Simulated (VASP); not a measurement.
# Be15C8 (a cell with a defect) (V_Be) in VASP: single point with PBE0

Aim: the single point of Be15C8 (a cell with a defect) (V_Be) with PBE0.

Everything below comes from runs of VASP 6.6.1. Logs are shortened: lines on timing, memory, paths and dates and some standing lists are left out, and cuts for length are marked.

**1. The cell of the first run**

The cell holds a defect, 23 atoms: a = 6.121 Å, b = 6.121 Å, c = 6.121 Å, α = 60.00°, β = 60.00°, γ = 60.00°.

**2. Single point, PBE0**

Contents of POSCAR:

```
Be15C8
1.0
    0.0000000000      4.3283941192      4.3283941192
    4.3283941192      0.0000000000      4.3283941192
    4.3283941192      4.3283941192      0.0000000000
Be C
15 8
Direct
    0.1477079072      0.1451829036      0.1056257860
    0.3250450584      0.4068965785      0.8826040009
    0.1143027961      0.0325924105      0.6774547077
    0.4304124006      0.8721097852      0.3089325769
    0.0867020069      0.6517585558      0.1274202596
    0.3891796752      0.8446988517      0.9047865099
    0.1746775020      0.6665087825      0.5260998291
    0.8690043462      0.3550051622      0.3882816180
    0.6508082449      0.1868702308      0.0269326917
    0.9508836482      0.3865640022      0.8342028353
    0.5634223285      0.1682850378      0.6303386204
    0.9034842547      0.9528351803      0.3314713616
    0.5953216036      0.4787714587      0.2006109418
    0.7673918375      0.8152241100      0.8644310035
    0.6001128583      0.5779628799      0.6760104904
    0.0297883575      0.0303724420     -0.0201433410
    0.0854173137      0.0149748151      0.4441683075
   -0.0701024076      0.4968665317      0.0508106953
   -0.0914074969      0.6259085037      0.5347570411
    0.4919843914      0.0727003201     -0.0388456305
    0.6672398973     -0.1496284785      0.6066464265
    0.4263874168      0.4984960848      0.0331188713
    0.4998466160      0.5221510389      0.4997451510
```

Contents of INCAR.step1:

```
ALGO     = Normal         # electronic algorithm
EDIFF    = 1E-5           # SCF threshold, eV
ENCUT    = 520            # plane-wave cutoff, eV
GGA      = PE             # functional
ISIF     = 2              # what is computed and relaxed
ISMEAR   = 0              # smearing method
LASPH    = True           # aspherical terms in the spheres
LCHARG   = False          # write CHGCAR
LREAL    = Auto         
LUSENCCL = False        
LWAVE    = True           # write WAVECAR
NBANDS   = 48             # bands
NELM     = 80             # most SCF steps
PREC     = Accurate       # precision mode
SIGMA    = 0.01           # smearing width, eV
```

Contents of INCAR.step2:

```
AEXX     = 0.25           # exact-exchange fraction
ALGO     = Normal         # electronic algorithm
EDIFF    = 1E-7           # SCF threshold, eV
ENCUT    = 520            # plane-wave cutoff, eV
GGA      = PE             # functional
ISIF     = 2              # what is computed and relaxed
ISMEAR   = 0              # smearing method
ISTART   = 1            
LASPH    = True           # aspherical terms in the spheres
LCHARG   = False          # write CHGCAR
LHFCALC  = True           # exact exchange
LREAL    = Auto         
LUSENCCL = False        
LWAVE    = False          # write WAVECAR
NBANDS   = 48             # bands
NELM     = 80             # most SCF steps
PREC     = Accurate       # precision mode
PRECFOCK = Fast         
SIGMA    = 0.01           # smearing width, eV
```

Contents of KPOINTS:

```
k-points
0
Gamma
  1 1 1
```

Potentials or basis: VASP PAW PBE potentials, release 64 (Be, C).

The run is started by

```
$ cat potpaw_PBE.64/Be/POTCAR potpaw_PBE.64/C/POTCAR > POTCAR
$ cp INCAR.step1 INCAR
$ mpirun -np 1 vasp_gam > vasp.out
$ cp INCAR.step2 INCAR
$ mpirun -np 1 vasp_gam > vasp.out
```

OUTCAR:

```text
AEXX = 0.25
   EDIFF = 1E-7
   ENCUT = 520
   GGA = PE
   ISIF = 2
   ISMEAR = 0
   ISTART = 1
   LASPH = True
   LHFCALC = True
   LREAL = Auto
   NELM = 80
   PREC = Accurate
   PRECFOCK = Fast

 ion  position               nearest neighbor table
   1  0.148  0.145  0.106-  17 1.71  20 1.74  16 1.79  18 1.84  12 1.90   2 1.92  10 2.04   4 2.13
                             8 2.15   6 2.19
   2  0.325  0.407  0.883-  20 1.70  22 1.73   1 1.92  23 1.93  15 1.96  18 1.99   9 2.11   5 2.12
                            11 2.13   7 2.28
   3  0.114  0.033  0.677-  17 1.58  16 1.65   6 2.21   8 2.34  10 2.36
   4  0.430  0.872  0.309-  17 1.74  23 1.79  20 1.80   7 2.00   1 2.13   9 2.34
   5  0.087  0.652  0.127-  22 1.71  16 1.93  18 1.96  19 2.12   2 2.12   6 2.18   8 2.24  12 2.25

   6  0.389  0.845  0.905-  21 1.77  22 1.79  16 1.83  20 2.01  14 2.12  15 2.16   5 2.18   1 2.19
                            11 2.21   3 2.21  13 2.30
   7  0.175  0.667  0.526-  23 1.68  19 1.74  17 1.77   4 2.00  12 2.06  10 2.21   2 2.28
   8  0.869  0.355  0.388-  18 1.71  17 1.79  23 1.86  13 2.12   1 2.15  11 2.16  15 2.22   5 2.24
                             3 2.34
   9  0.651  0.187  0.027-  22 1.71  20 1.72  16 1.94   2 2.11  10 2.21  15 2.29  13 2.32   4 2.34

  10  0.951  0.387  0.834-  18 1.69  19 1.73  16 1.79   1 2.04   9 2.21   7 2.21  13 2.29  15 2.31
                            14 2.35   3 2.36
  11  0.563  0.168  0.630-  20 1.68  21 1.78  23 1.79  14 2.07   2 2.13   8 2.16   6 2.21  12 2.30
                            13 2.33
  12  0.903  0.953  0.331-  21 1.65  19 1.74  16 1.77  17 1.82   1 1.90   7 2.06   5 2.25  11 2.30

  13  0.595  0.479  0.201-  22 1.72  23 1.74  18 1.82   8 2.12  10 2.29   6 2.30  14 2.31   9 2.32
                            11 2.33
  14  0.767  0.815  0.864-  20 1.72  18 1.75  21 1.85  11 2.07   6 2.12  13 2.31  10 2.35
  15  0.600  0.578  0.676-  23 1.70  21 1.71  19 1.75  22 1.81   2 1.96   6 2.16   8 2.22   9 2.29
                            10 2.31
  16  0.030  0.030  0.980-   3 1.65  12 1.77   1 1.79  10 1.79   6 1.83   5 1.93   9 1.94
  17  0.085  0.015  0.444-   3 1.58   1 1.71   4 1.74   7 1.77   8 1.79  12 1.82
  18  0.930  0.497  0.051-  10 1.69   8 1.71  14 1.75  13 1.82   1 1.84   5 1.96   2 1.99
  19  0.909  0.626  0.535-  21 1.48  10 1.73   7 1.74  12 1.74  15 1.75   5 2.12
  20  0.492  0.073  0.961-  11 1.68   2 1.70   9 1.72  14 1.72   1 1.74   4 1.80   6 2.01
  21  0.667  0.850  0.607-  19 1.48  12 1.65  15 1.71   6 1.77  11 1.78  14 1.85
  22  0.426  0.498  0.033-   9 1.71   5 1.71  13 1.72   2 1.73   6 1.79  15 1.81
  23  0.500  0.522  0.500-   7 1.68  15 1.70  13 1.74   4 1.79  11 1.79   8 1.86   2 1.93

  LATTYP: Found a face centered cubic cell.
 ALAT       =     8.6567882384

  Lattice vectors:

 A1 = (   0.0000000000,   4.3283941192,   4.3283941192)
 A2 = (   4.3283941192,   0.0000000000,   4.3283941192)
 A3 = (   4.3283941192,   4.3283941192,   0.0000000000)

Analysis of symmetry for initial positions (statically):
=====================================================================
 Subroutine PRICEL returns:
 Original cell was already a primitive cell.

 Routine SETGRP: Setting up the symmetry group for a
 face centered cubic supercell.

 Subroutine GETGRP returns: Found  1 space group operations
 (whereof  1 operations were pure point group operations)
 out of a pool of 48 trial point group operations.

The static configuration has the point symmetry C_1 .

Analysis of symmetry for dynamics (positions and initial velocities):
=====================================================================
 Subroutine PRICEL returns:
 Original cell was already a primitive cell.

 Routine SETGRP: Setting up the symmetry group for a
 face centered cubic supercell.

 Subroutine GETGRP returns: Found  1 space group operations
 (whereof  1 operations were pure point group operations)
 out of a pool of 48 trial point group operations.

The dynamic configuration has the point symmetry C_1 .

 Subroutine INISYM returns: Found  1 space group operations
 (whereof  1 operations are pure point group operations),
 and found     1 'primitive' translations

----------------------------------------------------------------------------------------

                                     Primitive cell

  volume of cell :     162.1849

  direct lattice vectors                    reciprocal lattice vectors
     0.000000000  4.328394119  4.328394119    -0.115516283  0.115516283  0.115516283
     4.328394119  0.000000000  4.328394119     0.115516283 -0.115516283  0.115516283
     4.328394119  4.328394119  0.000000000     0.115516283  0.115516283 -0.115516283

  length of vectors
     6.121273667  6.121273667  6.121273667     0.200080071  0.200080071  0.200080071

  position of ions in fractional coordinates (direct lattice)
     0.147707907  0.145182904  0.105625786
     0.325045058  0.406896579  0.882604001
     0.114302796  0.032592411  0.677454708
     0.430412401  0.872109785  0.308932577
     0.086702007  0.651758556  0.127420260
     0.389179675  0.844698852  0.904786510
[... 15 lines left out ...]
     0.426387417  0.498496085  0.033118871
     0.499846616  0.522151039  0.499745151

  ion indices of the primitive-cell ions
   primitive index   ion index
                 1           1
                 2           2
                 3           3
                 4           4
                 5           5
                 6           6
[... 15 lines left out ...]
                22          22
                23          23

----------------------------------------------------------------------------------------

 KPOINTS: k-points

Automatic generation of k-mesh.
 Grid dimensions read from file:
 generate k-points for:    1    1    1

 Generating k-lattice:

  Cartesian coordinates                     Fractional coordinates (reciprocal lattice)
    -0.115516283  0.115516283  0.115516283     1.000000000  0.000000000  0.000000000
     0.115516283 -0.115516283  0.115516283     0.000000000  1.000000000  0.000000000
     0.115516283  0.115516283 -0.115516283     0.000000000  0.000000000  1.000000000

  Length of vectors
     0.200080071  0.200080071  0.200080071

  Shift w.r.t. Gamma in fractional coordinates (k-lattice)
     0.000000000  0.000000000  0.000000000

 Subroutine IBZKPT returns following result:
 ===========================================

 Found      1 irreducible k-points:

 Following reciprocal coordinates:
            Coordinates               Weight
  0.000000  0.000000  0.000000      1.000000
   k-points           NKPTS =      1   k-points in BZ     NKDIM =      1   number of bands    NBANDS=     48
   number of dos      NEDOS =    301   number of ions     NIONS =     23
   total plane-waves  NPLWV = 110592
   dimension x,y,z NGX =    48 NGY =   48 NGZ =   48
   dimension x,y,z NGXF=    96 NGYF=   96 NGZF=   96
   ions per type =              15   8
   NGX,Y,Z   is equivalent  to a cutoff of  13.04, 13.04, 13.04 a.u.
   NGXF,Y,Z  is equivalent  to a cutoff of  26.07, 26.07, 26.07 a.u.
 SYSTEM =  unknown system
   PREC   = accura    normal or accurate (medium, high low for compatibility)
   ISTART =      1    job   : 0-new  1-cont  2-samecut
   ICHARG =      0    charge: 1-file 2-atom 10-const
   ISPIN  =      1    spin polarized calculation?
   LNONCOLLINEAR =      F non collinear calculations
   LSORBIT =      F    spin-orbit coupling
   LASPH  =      T    aspherical Exc in radial PAW
   ENCUT  =  520.0 eV  38.22 Ry    6.18 a.u.  11.38 11.38 11.38*2*pi/ulx,y,z
   NELM   =     80;   NELMIN=  2; NELMDL=  0     # of ELM steps
   EDIFF  = 0.1E-06   stopping-criterion for ELM
   LREAL  =      T    real-space projection
   EDIFFG = 0.1E-05   stopping-criterion for IOM
   NSW    =      0    number of steps for IOM
   IBRION =     -1    ionic relax: 0-MD 1-quasi-New 2-CG
   NFREE  =      0    steps in history (QN), initial steepest desc. (CG)
   ISIF   =      2    stress and relaxation
   ISYM   =      3    0-nonsym 1-usesym 2-fastsym
   POTIM  = 0.5000    time-step for ionic-motion
   TEBEG  =    0.0;   TEEND  =   0.0 temperature during run
   PSTRESS=    0.0 pullay stress
   NELECT =      62.0000    total number of electrons
   NUPDOWN=      -1.0000    fix difference up-down
   EMIN   =  10.00;   EMAX   =-10.00  energy-range for DOS
   EFERMI =   0.00;   METHOD = LEGACY
   ISMEAR =     0;   SIGMA  =   0.01  broadening in eV -4-tet -1-fermi 0-gaus
   EFERMI_NEDOS =   21; number of points for ismear=-14 and -15
   IALGO  =     38    algorithm
   IMIX   =      1    mixing-type and parameters
     AMIX     =   0.40;   BMIX     =  1.00
     AMIX_MAG =   1.60;   BMIX_MAG =  1.00
  volume/ion in A,a.u.               =       7.05        47.59
  Fermi-wavevector in a.u.,A,eV,Ry     =   1.188143  2.245264 19.207114  1.411683
  Thomas-Fermi vector in A             =   2.324279
   LORBIT       =      0    0 simple, 1 ext, 2 COOP (PROOUT), +10 PAW based schemes
   GGA     = PE    functional components
   LHFCALC =     T    Hartree Fock is set to
   PRECFOCK=fast      Normal, Fast or Accurate (Low or Medium for compatibility)
   ENCUT4O =  -1.0   cutoff for four orbital integrals eV
   NKREDX  =     1    reduce k-point grid by
   NKREDY  =     1    reduce k-point grid by
   NKREDZ  =     1    reduce k-point grid by
   AEXX    =    0.2500 exact exchange contribution
   HFSCREEN=    0.0000 screening length (either q_TF or 0.3 A-1)
   HFSCREENC=   0.0000 screening length for correlation (either q_TF or 0.3 A-1)
   ENCUTFOCK=  -1.0 apply spherical cutoff to Coloumb kernel
   IVDW    =     0    specifies the selected vdW correction
   LEPSILON=     F    determine dielectric tensor
   LRPA    =     F    only Hartree local field effects (RPA)
 non-spin polarized calculation
 Gauss-broadening in eV      SIGMA  =   0.01
  energy-cutoff  :      520.00
  volume of cell :      162.18
 maximum number of plane-waves:      2191
 NGX is ok and might be reduce to    48
  NGX = 24; NGY = 24; NGZ = 24

 number of electron      62.0000001 magnetization

 Free energy of the ion-electron system (eV)
  ---------------------------------------------------
  ext. energy  EPLUGINS =         0.00000000
  ---------------------------------------------------
  free energy    TOTEN  =      -140.08626508 eV

  energy without entropy =     -140.08626508  energy(sigma->0) =     -140.08626508

 E-fermi :   5.6006     XC(G=0):  -8.7632

 val. band max:        5.5283637756   @ k =   0.0000   0.0000   0.0000
 cond. band min:       9.0539652172   @ k =   0.0000   0.0000   0.0000
 fundamental gap:      3.5256014416
 Fermi energy:         5.6005591234

 k-point     1 :       0.0000    0.0000    0.0000
  band No.  band energies     occupation
      1     -11.5727      2.00000
      2      -9.2329      2.00000
      3      -7.4790      2.00000
      4      -7.1557      2.00000
      5      -7.0722      2.00000
      6      -6.5452      2.00000
[... 35 lines left out ...]
     42      13.5852      0.00000
     43      13.8947      0.00000
 [bands above 43 left out]

------------------------ aborting loop because EDIFF is reached ----------------------------------------

  FORCE on cell =-STRESS in cart. coord.  units (eV):
  Direction    XX          YY          ZZ          XY          YZ          ZX
  --------------------------------------------------------------------------------------
  -------------------------------------------------------------------------------------
  Total       12.0320714     11.1698414     33.4471053      0.5811004      0.1477079     -4.0347633
  in kB      118.8613321    110.3436128    330.4142195      5.7405218      1.4591633    -39.8582527
  external PRESSURE =     186.5397215 kB  Pullay stress =       0.0000000 kB

 VOLUME and BASIS-vectors are now :
 -----------------------------------------------------------------------------
  energy-cutoff  :      520.00
  volume of cell :      162.18
      direct lattice vectors                 reciprocal lattice vectors
     0.000000000  4.328394119  4.328394119    -0.115516283  0.115516283  0.115516283
     4.328394119  0.000000000  4.328394119     0.115516283 -0.115516283  0.115516283
     4.328394119  4.328394119  0.000000000     0.115516283  0.115516283 -0.115516283

 POSITION                                       TOTAL-FORCE (eV/Angst)
 -----------------------------------------------------------------------------------
      1.08560      1.09653      1.26775         0.032149      0.033114      0.009724
      5.58147      5.22718      3.16813        -0.018581      0.070003      0.005678
      3.07336      3.42704      0.63582        -0.033941     -0.016483     -0.001737
      5.11202      3.20018      5.63783         0.011528     -0.038511     -0.014928
      3.37259      0.92681      3.19635        -0.003086      0.011647      0.016097
      7.57246      5.60080      5.34071        -0.018413      0.014664      0.008117
[... 15 lines left out ...]
      2.30104      1.98892      4.00326        -0.035695      0.041229      0.053667
      4.42317      4.32663      4.42361         0.026010     -0.002873      0.054561
 -----------------------------------------------------------------------------------
    total drift:                                0.008380      0.007169      0.001367

  FREE ENERGIE OF THE ION-ELECTRON SYSTEM (eV)
  ---------------------------------------------------
  free  energy   TOTEN  =      -140.0862650832 eV

  energy  without entropy=     -140.0862650832  energy(sigma->0) =     -140.08626508
```

Wall time 58 s (1 × NVIDIA H100 80GB with 1 thread of AMD EPYC 7R13 (Zen 3), shared host); peak memory 1.3 GiB.

What came out:

- Free energy: -140.0863 eV
- Pressure: 18.7 GPa
- Largest force: 0.210 eV/Å
- Band gap on the k mesh: 3.53 eV

Forces in eV/Å, atoms in the order of the input:
```
Be   0.032  0.033  0.010
Be  -0.019  0.070  0.006
Be  -0.034 -0.016 -0.002
Be   0.012 -0.039 -0.015
Be  -0.003  0.012  0.016
Be  -0.018  0.015  0.008
Be  -0.012 -0.032 -0.031
Be  -0.057 -0.056  0.048
Be   0.005 -0.011 -0.068
Be   0.043 -0.006  0.036
Be   0.013  0.062 -0.039
Be  -0.063  0.079 -0.046
Be   0.023 -0.006  0.003
Be   0.025  0.031  0.012
Be   0.054 -0.060  0.022
C    0.012 -0.071  0.035
C    0.054  0.044  0.012
C   -0.059 -0.029 -0.093
C    0.209  0.012 -0.021
C   -0.062 -0.083 -0.032
C   -0.146  0.015  0.030
C   -0.036  0.041  0.054
C    0.026 -0.003  0.055
```

Caveat: the k points lie up to 1.26 Å⁻¹ apart; the PAW data sets were made with another functional, which shifts forces and pressure a little.
